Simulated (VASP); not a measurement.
# Li2Pt (P6/mmm) in VASP: single point with r2SCAN

Aim: the single point of Li2Pt with r2SCAN.

Program: VASP 6.6.1. These are calculated values, not measurements. Logs are shortened: lines on timing, memory, paths and dates and some standing lists are left out, and cuts for length are marked.

## 1. Starting point

It takes space group P6/mmm (No. 191, hexagonal). Conventional cell: a = 4.172 Å, b = 4.172 Å, c = 2.643 Å, α = 90.00°, β = 90.00°, γ = 120.00°. Li (site symmetry -6m2) is surrounded by 5 Li at 2.41 to 2.64 Å and 6 Pt at 2.75 Å. Pt (site symmetry 6/mmm) has 2 Pt at 2.64 Å and 12 Li at 2.75 Å as nearest neighbours.

The cell comes from a database or a generator and needn't be the stable form of this composition.

## 2. Single point, r2SCAN

File POSCAR:

```
Li2Pt
1.0
    4.1721301137      0.0000000000      0.0000000000
   -2.0860650569      3.6131706664      0.0000000000
    0.0000000000      0.0000000000      2.6425473200
Li Pt
2 1
Direct
    0.3333333333      0.6666666667      0.5000000000
    0.6666666667      0.3333333333      0.5000000000
    0.0000000000      0.0000000000      0.0000000000
```

File INCAR.step1:

```
SYSTEM = Li2Pt
PREC     = Accurate       ! precision mode
ENCUT    = 520            ! plane-wave cutoff, eV
ISMEAR   = -1             ! smearing method
SIGMA    = 0.08           ! smearing width, eV
LREAL    = .FALSE.        ! projectors in reciprocal space
LASPH    = .TRUE.         ! aspherical terms in the spheres
NELM     = 100            ! most SCF steps
NBANDS   = 15             ! bands
GGA      = PE             ! functional
ALGO     = Normal         ! electronic algorithm
EDIFF    = 1E-4           ! SCF threshold, eV
LWAVE    = .TRUE.         ! write WAVECAR
LCHARG   = .FALSE.        ! write CHGCAR
```

File INCAR.step2:

```
SYSTEM = Li2Pt
PREC     = Accurate       ! precision mode
ENCUT    = 520            ! plane-wave cutoff, eV
EDIFF    = 1E-6           ! SCF threshold, eV
ISMEAR   = -1             ! smearing method
SIGMA    = 0.08           ! smearing width, eV
LREAL    = .FALSE.        ! projectors in reciprocal space
LASPH    = .TRUE.         ! aspherical terms in the spheres
NELM     = 100            ! most SCF steps
ALGO     = Normal         ! electronic algorithm
ISIF     = 2              ! what is computed and relaxed
LWAVE    = .FALSE.        ! write WAVECAR
LCHARG   = .TRUE.         ! write CHGCAR
METAGGA  = R2SCAN         ! meta-GGA
LMIXTAU  = .TRUE.       
LELF     = .TRUE.         ! ELF
LVHAR    = .TRUE.       
NBANDS   = 15             ! bands
ISTART   = 1
```

File KPOINTS:

```
regular mesh
0
G
  10 10 14
  0 0 0
```

Potentials or basis: VASP PAW PBE potentials, release 64 (Li_sv, Pt).

Launch:

```
$ cat potpaw_PBE.64/Li_sv/POTCAR potpaw_PBE.64/Pt/POTCAR > POTCAR
$ cp INCAR.step1 INCAR
$ mpirun -np 1 vasp_std > vasp.out
$ cp INCAR.step2 INCAR
$ mpirun -np 1 vasp_std > vasp.out
```

OUTCAR:

```text
SYSTEM = Li2Pt
   PREC = Accurate
   ENCUT = 520
   EDIFF = 1E-6
   ISMEAR = -1
   LREAL = .FALSE.
   LASPH = .TRUE.
   NELM = 100
   ISIF = 2
   METAGGA = R2SCAN
   ISTART = 1

 ion  position               nearest neighbor table
   1  0.333  0.667  0.500-   2 2.41   2 2.41   2 2.41   3 2.75   3 2.75   3 2.75   3 2.75   3 2.75
                             3 2.75
   2  0.667  0.333  0.500-   1 2.41   1 2.41   1 2.41   3 2.75   3 2.75   3 2.75   3 2.75   3 2.75
                             3 2.75
   3  0.000  0.000  0.000-   1 2.75   2 2.75   1 2.75   2 2.75   2 2.75   2 2.75   1 2.75   1 2.75
                             2 2.75   2 2.75   1 2.75   1 2.75

  LATTYP: Found a hexagonal cell.
 ALAT       =     4.1721301137
 C/A-ratio  =     0.6333808505

  Lattice vectors:

 A1 = (   4.1721301137,   0.0000000000,   0.0000000000)
 A2 = (  -2.0860650569,   3.6131706664,   0.0000000000)
 A3 = (   0.0000000000,   0.0000000000,   2.6425473200)

Analysis of symmetry for initial positions (statically):
=====================================================================
 Subroutine PRICEL returns:
 Original cell was already a primitive cell.

 Routine SETGRP: Setting up the symmetry group for a
 hexagonal supercell.

 Subroutine GETGRP returns: Found 24 space group operations
 (whereof 24 operations were pure point group operations)
 out of a pool of 24 trial point group operations.

The static configuration has the point symmetry D_6h.

Analysis of symmetry for dynamics (positions and initial velocities):
=====================================================================
 Subroutine PRICEL returns:
 Original cell was already a primitive cell.

 Routine SETGRP: Setting up the symmetry group for a
 hexagonal supercell.

 Subroutine GETGRP returns: Found 24 space group operations
 (whereof 24 operations were pure point group operations)
 out of a pool of 24 trial point group operations.

The dynamic configuration has the point symmetry D_6h.

 Subroutine INISYM returns: Found 24 space group operations
 (whereof 24 operations are pure point group operations),
 and found     1 'primitive' translations

----------------------------------------------------------------------------------------

                                     Primitive cell

  volume of cell :      39.8354

  direct lattice vectors                    reciprocal lattice vectors
     4.172130114  0.000000000  0.000000000     0.239685718  0.138382614  0.000000000
    -2.086065057  3.613170666  0.000000000     0.000000000  0.276765227  0.000000000
     0.000000000  0.000000000  2.642547320     0.000000000  0.000000000  0.378422741

  length of vectors
     4.172130114  4.172130114  2.642547320     0.276765227  0.276765227  0.378422741

  position of ions in fractional coordinates (direct lattice)
     0.333333333  0.666666667  0.500000000
     0.666666667  0.333333333  0.500000000
     0.000000000  0.000000000  0.000000000

  ion indices of the primitive-cell ions
   primitive index   ion index
                 1           1
                 2           2
                 3           3

----------------------------------------------------------------------------------------

 KPOINTS: regular mesh

Automatic generation of k-mesh.
 Grid dimensions read from file:
 generate k-points for:   10   10   14

 Generating k-lattice:

  Cartesian coordinates                     Fractional coordinates (reciprocal lattice)
     0.023968572  0.013838261  0.000000000     0.100000000 -0.000000000  0.000000000
     0.000000000  0.027676523  0.000000000     0.000000000  0.100000000  0.000000000
     0.000000000  0.000000000  0.027030196     0.000000000  0.000000000  0.071428571

  Length of vectors
     0.027676523  0.027676523  0.027030196

  Shift w.r.t. Gamma in fractional coordinates (k-lattice)
     0.000000000  0.000000000  0.000000000

 Subroutine IBZKPT returns following result:
 ===========================================

 Found    112 irreducible k-points:

 Following reciprocal coordinates:
            Coordinates               Weight
  0.000000  0.000000  0.000000      1.000000
  0.100000  0.000000  0.000000      6.000000
  0.200000  0.000000  0.000000      6.000000
  0.300000  0.000000  0.000000      6.000000
  0.400000  0.000000  0.000000      6.000000
  0.500000  0.000000  0.000000      3.000000
[... 16 lines left out ...]
  0.300000  0.100000  0.071429     24.000000
  0.400000  0.100000  0.071429     24.000000
 [... further k-points ...]
   k-points           NKPTS =    112   k-points in BZ     NKDIM =    112   number of bands    NBANDS=     15
   number of dos      NEDOS =    301   number of ions     NIONS =      3
   total plane-waves  NPLWV =  20480
   dimension x,y,z NGX =    32 NGY =   32 NGZ =   20
   dimension x,y,z NGXF=    64 NGYF=   64 NGZF=   40
   ions per type =               2   1
   NGX,Y,Z   is equivalent  to a cutoff of  12.75, 12.75, 12.58 a.u.
   NGXF,Y,Z  is equivalent  to a cutoff of  25.50, 25.50, 25.16 a.u.
 SYSTEM =  Li2Pt
   PREC   = accura    normal or accurate (medium, high low for compatibility)
   ISTART =      1    job   : 0-new  1-cont  2-samecut
   ICHARG =      0    charge: 1-file 2-atom 10-const
   ISPIN  =      1    spin polarized calculation?
   LNONCOLLINEAR =      F non collinear calculations
   LSORBIT =      F    spin-orbit coupling
   LASPH  =      T    aspherical Exc in radial PAW
   ENCUT  =  520.0 eV  38.22 Ry    6.18 a.u.   7.76  7.76  4.91*2*pi/ulx,y,z
   NELM   =    100;   NELMIN=  2; NELMDL=  0     # of ELM steps
   EDIFF  = 0.1E-05   stopping-criterion for ELM
   LREAL  =      F    real-space projection
[... 7 lines left out ...]
   TEBEG  =    0.0;   TEEND  =   0.0 temperature during run
   PSTRESS=    0.0 pullay stress
   NELECT =      16.0000    total number of electrons
   NUPDOWN=      -1.0000    fix difference up-down
   EMIN   =  10.00;   EMAX   =-10.00  energy-range for DOS
   EFERMI =   0.00;   METHOD = LEGACY
   ISMEAR =    -1;   SIGMA  =   0.08  broadening in eV -4-tet -1-fermi 0-gaus
   EFERMI_NEDOS =   21; number of points for ismear=-14 and -15
   IALGO  =     38    algorithm
   IMIX   =      4    mixing-type and parameters
     AMIX     =   0.40;   BMIX     =  1.00
     AMIX_MAG =   1.60;   BMIX_MAG =  1.00
  volume/ion in A,a.u.               =      13.28        89.61
  Fermi-wavevector in a.u.,A,eV,Ry     =   1.207884  2.282569 19.850670  1.458983
  Thomas-Fermi vector in A             =   2.343508
   LORBIT       =      0    0 simple, 1 ext, 2 COOP (PROOUT), +10 PAW based schemes
   METAGGA = R2SCAN    functional components
   LHFCALC =     F    Hartree Fock is set to
   AEXX    =    0.0000 exact exchange contribution
   IVDW    =     0    specifies the selected vdW correction
   LEPSILON=     F    determine dielectric tensor
   LRPA    =     F    only Hartree local field effects (RPA)
 non-spin polarized calculation
  energy-cutoff  :      520.00
  volume of cell :       39.84
 maximum number of plane-waves:      1102
 NGX is ok and might be reduce to    32
   NGX = 15   NGY = 15   NGZ =  9

 number of electron      15.9999995 magnetization

 Free energy of the ion-electron system (eV)
  ---------------------------------------------------
  ext. energy  EPLUGINS =         0.00000000
  ---------------------------------------------------
  free energy    TOTEN  =       -57.99670958 eV

  energy without entropy =      -57.97759508  energy(sigma->0) =      -57.98715233

 E-fermi :   5.3389     XC(G=0): -10.9918

 val. band max:        5.3379064490   @ k =   0.2000   0.0000   0.4286
 cond. band min:       5.3963127730   @ k =   0.3000   0.2000   0.1429
 fundamental gap:      0.0584063240
 Fermi energy:         5.3388953757

 k-point     1 :       0.0000    0.0000    0.0000
  band No.  band energies     occupation
      1     -42.1879      2.00000
      2     -42.0825      2.00000
      3      -1.8298      2.00000
      4       0.5604      2.00000
      5       1.6834      2.00000
      6       1.6835      2.00000
      7       4.5469      1.99990
      8       4.5469      1.99990
      9       9.1719      0.00000
     10       9.1720      0.00000
     11      12.3121      0.00000
     12      12.3124      0.00000
     13      15.2686      0.00000
     14      16.2295      0.00000
     15      18.1717      0.00000

 k-point     2 :       0.1000    0.0000    0.0000
  band No.  band energies     occupation
      1     -42.1855      2.00000
      2     -42.0847      2.00000
      3      -1.7667      2.00000
      4       0.5988      2.00000
      5       1.6842      2.00000
      6       1.7571      2.00000
      7       4.5342      1.99991
      8       4.5443      1.99990
      9       8.3946      0.00000
     10       8.6861      0.00000
     11      12.7757      0.00000
     12      12.9103      0.00000
     13      15.5062      0.00000
     14      16.6352      0.00000
     15      18.3435      0.00000

 k-point     3 :       0.2000    0.0000    0.0000
  band No.  band energies     occupation
      1     -42.1788      2.00000
      2     -42.0912      2.00000
      3      -1.5998      2.00000
      4       0.7182      2.00000
      5       1.7057      2.00000
      6       1.9683      2.00000
      7       4.5014      1.99994
      8       4.5377      1.99991
      9       6.9447      0.00000
     10       7.7534      0.00000
     11      13.2729      0.00000
     12      14.1837      0.00000
     13      16.1505      0.00000
     14      17.8841      0.00000
     15      18.8452      0.00000
[... 343 lines left out ...]
 k-point    23 :       0.3000    0.1000    0.0714
  band No.  band energies     occupation
      1     -42.1602      2.00000
      2     -42.1065      2.00000
      3      -1.0633      2.00000
      4       1.1290      2.00000
      5       1.9234      2.00000
      6       2.5713      2.00000
      7       3.8857      2.00000
      8       4.1255      2.00000
      9       5.2074      1.67596
     10       6.7157      0.00000
     11      13.6885      0.00000
     12      16.1103      0.00000
     13      18.0170      0.00000
     14      18.7490      0.00000
     15      21.0169      0.00000

 k-point    24 :       0.4000    0.1000    0.0714
  band No.  band energies     occupation
      1     -42.1506      2.00000
      2     -42.1161      2.00000
      3      -0.9426      2.00000
      4       1.2390      2.00000
      5       2.3709      2.00000
      6       2.7910      2.00000
      7       3.3972      2.00000
      8       4.0555      2.00000
      9       4.6647      1.99956
     10       6.2471      0.00002
     11      13.7201      0.00000
     12      17.3242      0.00000
     13      18.3847      0.00000
     14      19.6304      0.00000
     15      21.2591      0.00000

 [... further k-points ...]

------------------------ aborting loop because EDIFF is reached ----------------------------------------

  FORCE on cell =-STRESS in cart. coord.  units (eV):
  Direction    XX          YY          ZZ          XY          YZ          ZX
  --------------------------------------------------------------------------------------
  -------------------------------------------------------------------------------------
  Total        0.0374324      0.0374324      0.1411776     -0.0000000     -0.0000000      0.0000000
  in kB        1.5055291      1.5055291      5.6781545     -0.0000000     -0.0000000      0.0000000
  external PRESSURE =       2.8964042 kB  Pullay stress =       0.0000000 kB

 VOLUME and BASIS-vectors are now :
 -----------------------------------------------------------------------------
  energy-cutoff  :      520.00
  volume of cell :       39.84
      direct lattice vectors                 reciprocal lattice vectors
     4.172130114  0.000000000  0.000000000     0.239685718  0.138382614  0.000000000
    -2.086065057  3.613170666  0.000000000     0.000000000  0.276765227  0.000000000
     0.000000000  0.000000000  2.642547320     0.000000000  0.000000000  0.378422741

 POSITION                                       TOTAL-FORCE (eV/Angst)
 -----------------------------------------------------------------------------------
     -0.00000      2.40878      1.32127         0.000000     -0.000000     -0.000000
      2.08607      1.20439      1.32127        -0.000000      0.000000      0.000000
      0.00000      0.00000      0.00000         0.000000      0.000000      0.000000
 -----------------------------------------------------------------------------------
    total drift:                                0.000000     -0.000000     -0.000000

  FREE ENERGIE OF THE ION-ELECTRON SYSTEM (eV)
  ---------------------------------------------------
  free  energy   TOTEN  =       -57.9967095774 eV

  energy  without entropy=      -57.9775950790  energy(sigma->0) =      -57.98715233
```

It took 2.6 min on 1 thread of Intel Xeon Platinum 8488C (Sapphire Rapids), shared host; peak memory 0.2 GiB.

What came out:

- Free energy: -57.9967 eV
- Band gap on the k mesh: none (metal or under the smearing width)

Caveat: the cutoff is under 1.25 times the usual one of these potentials, so pressure, stress and relaxed cells hold a basis-set (Pulay) error; the PAW data sets were made with another functional, which shifts forces and pressure a little.
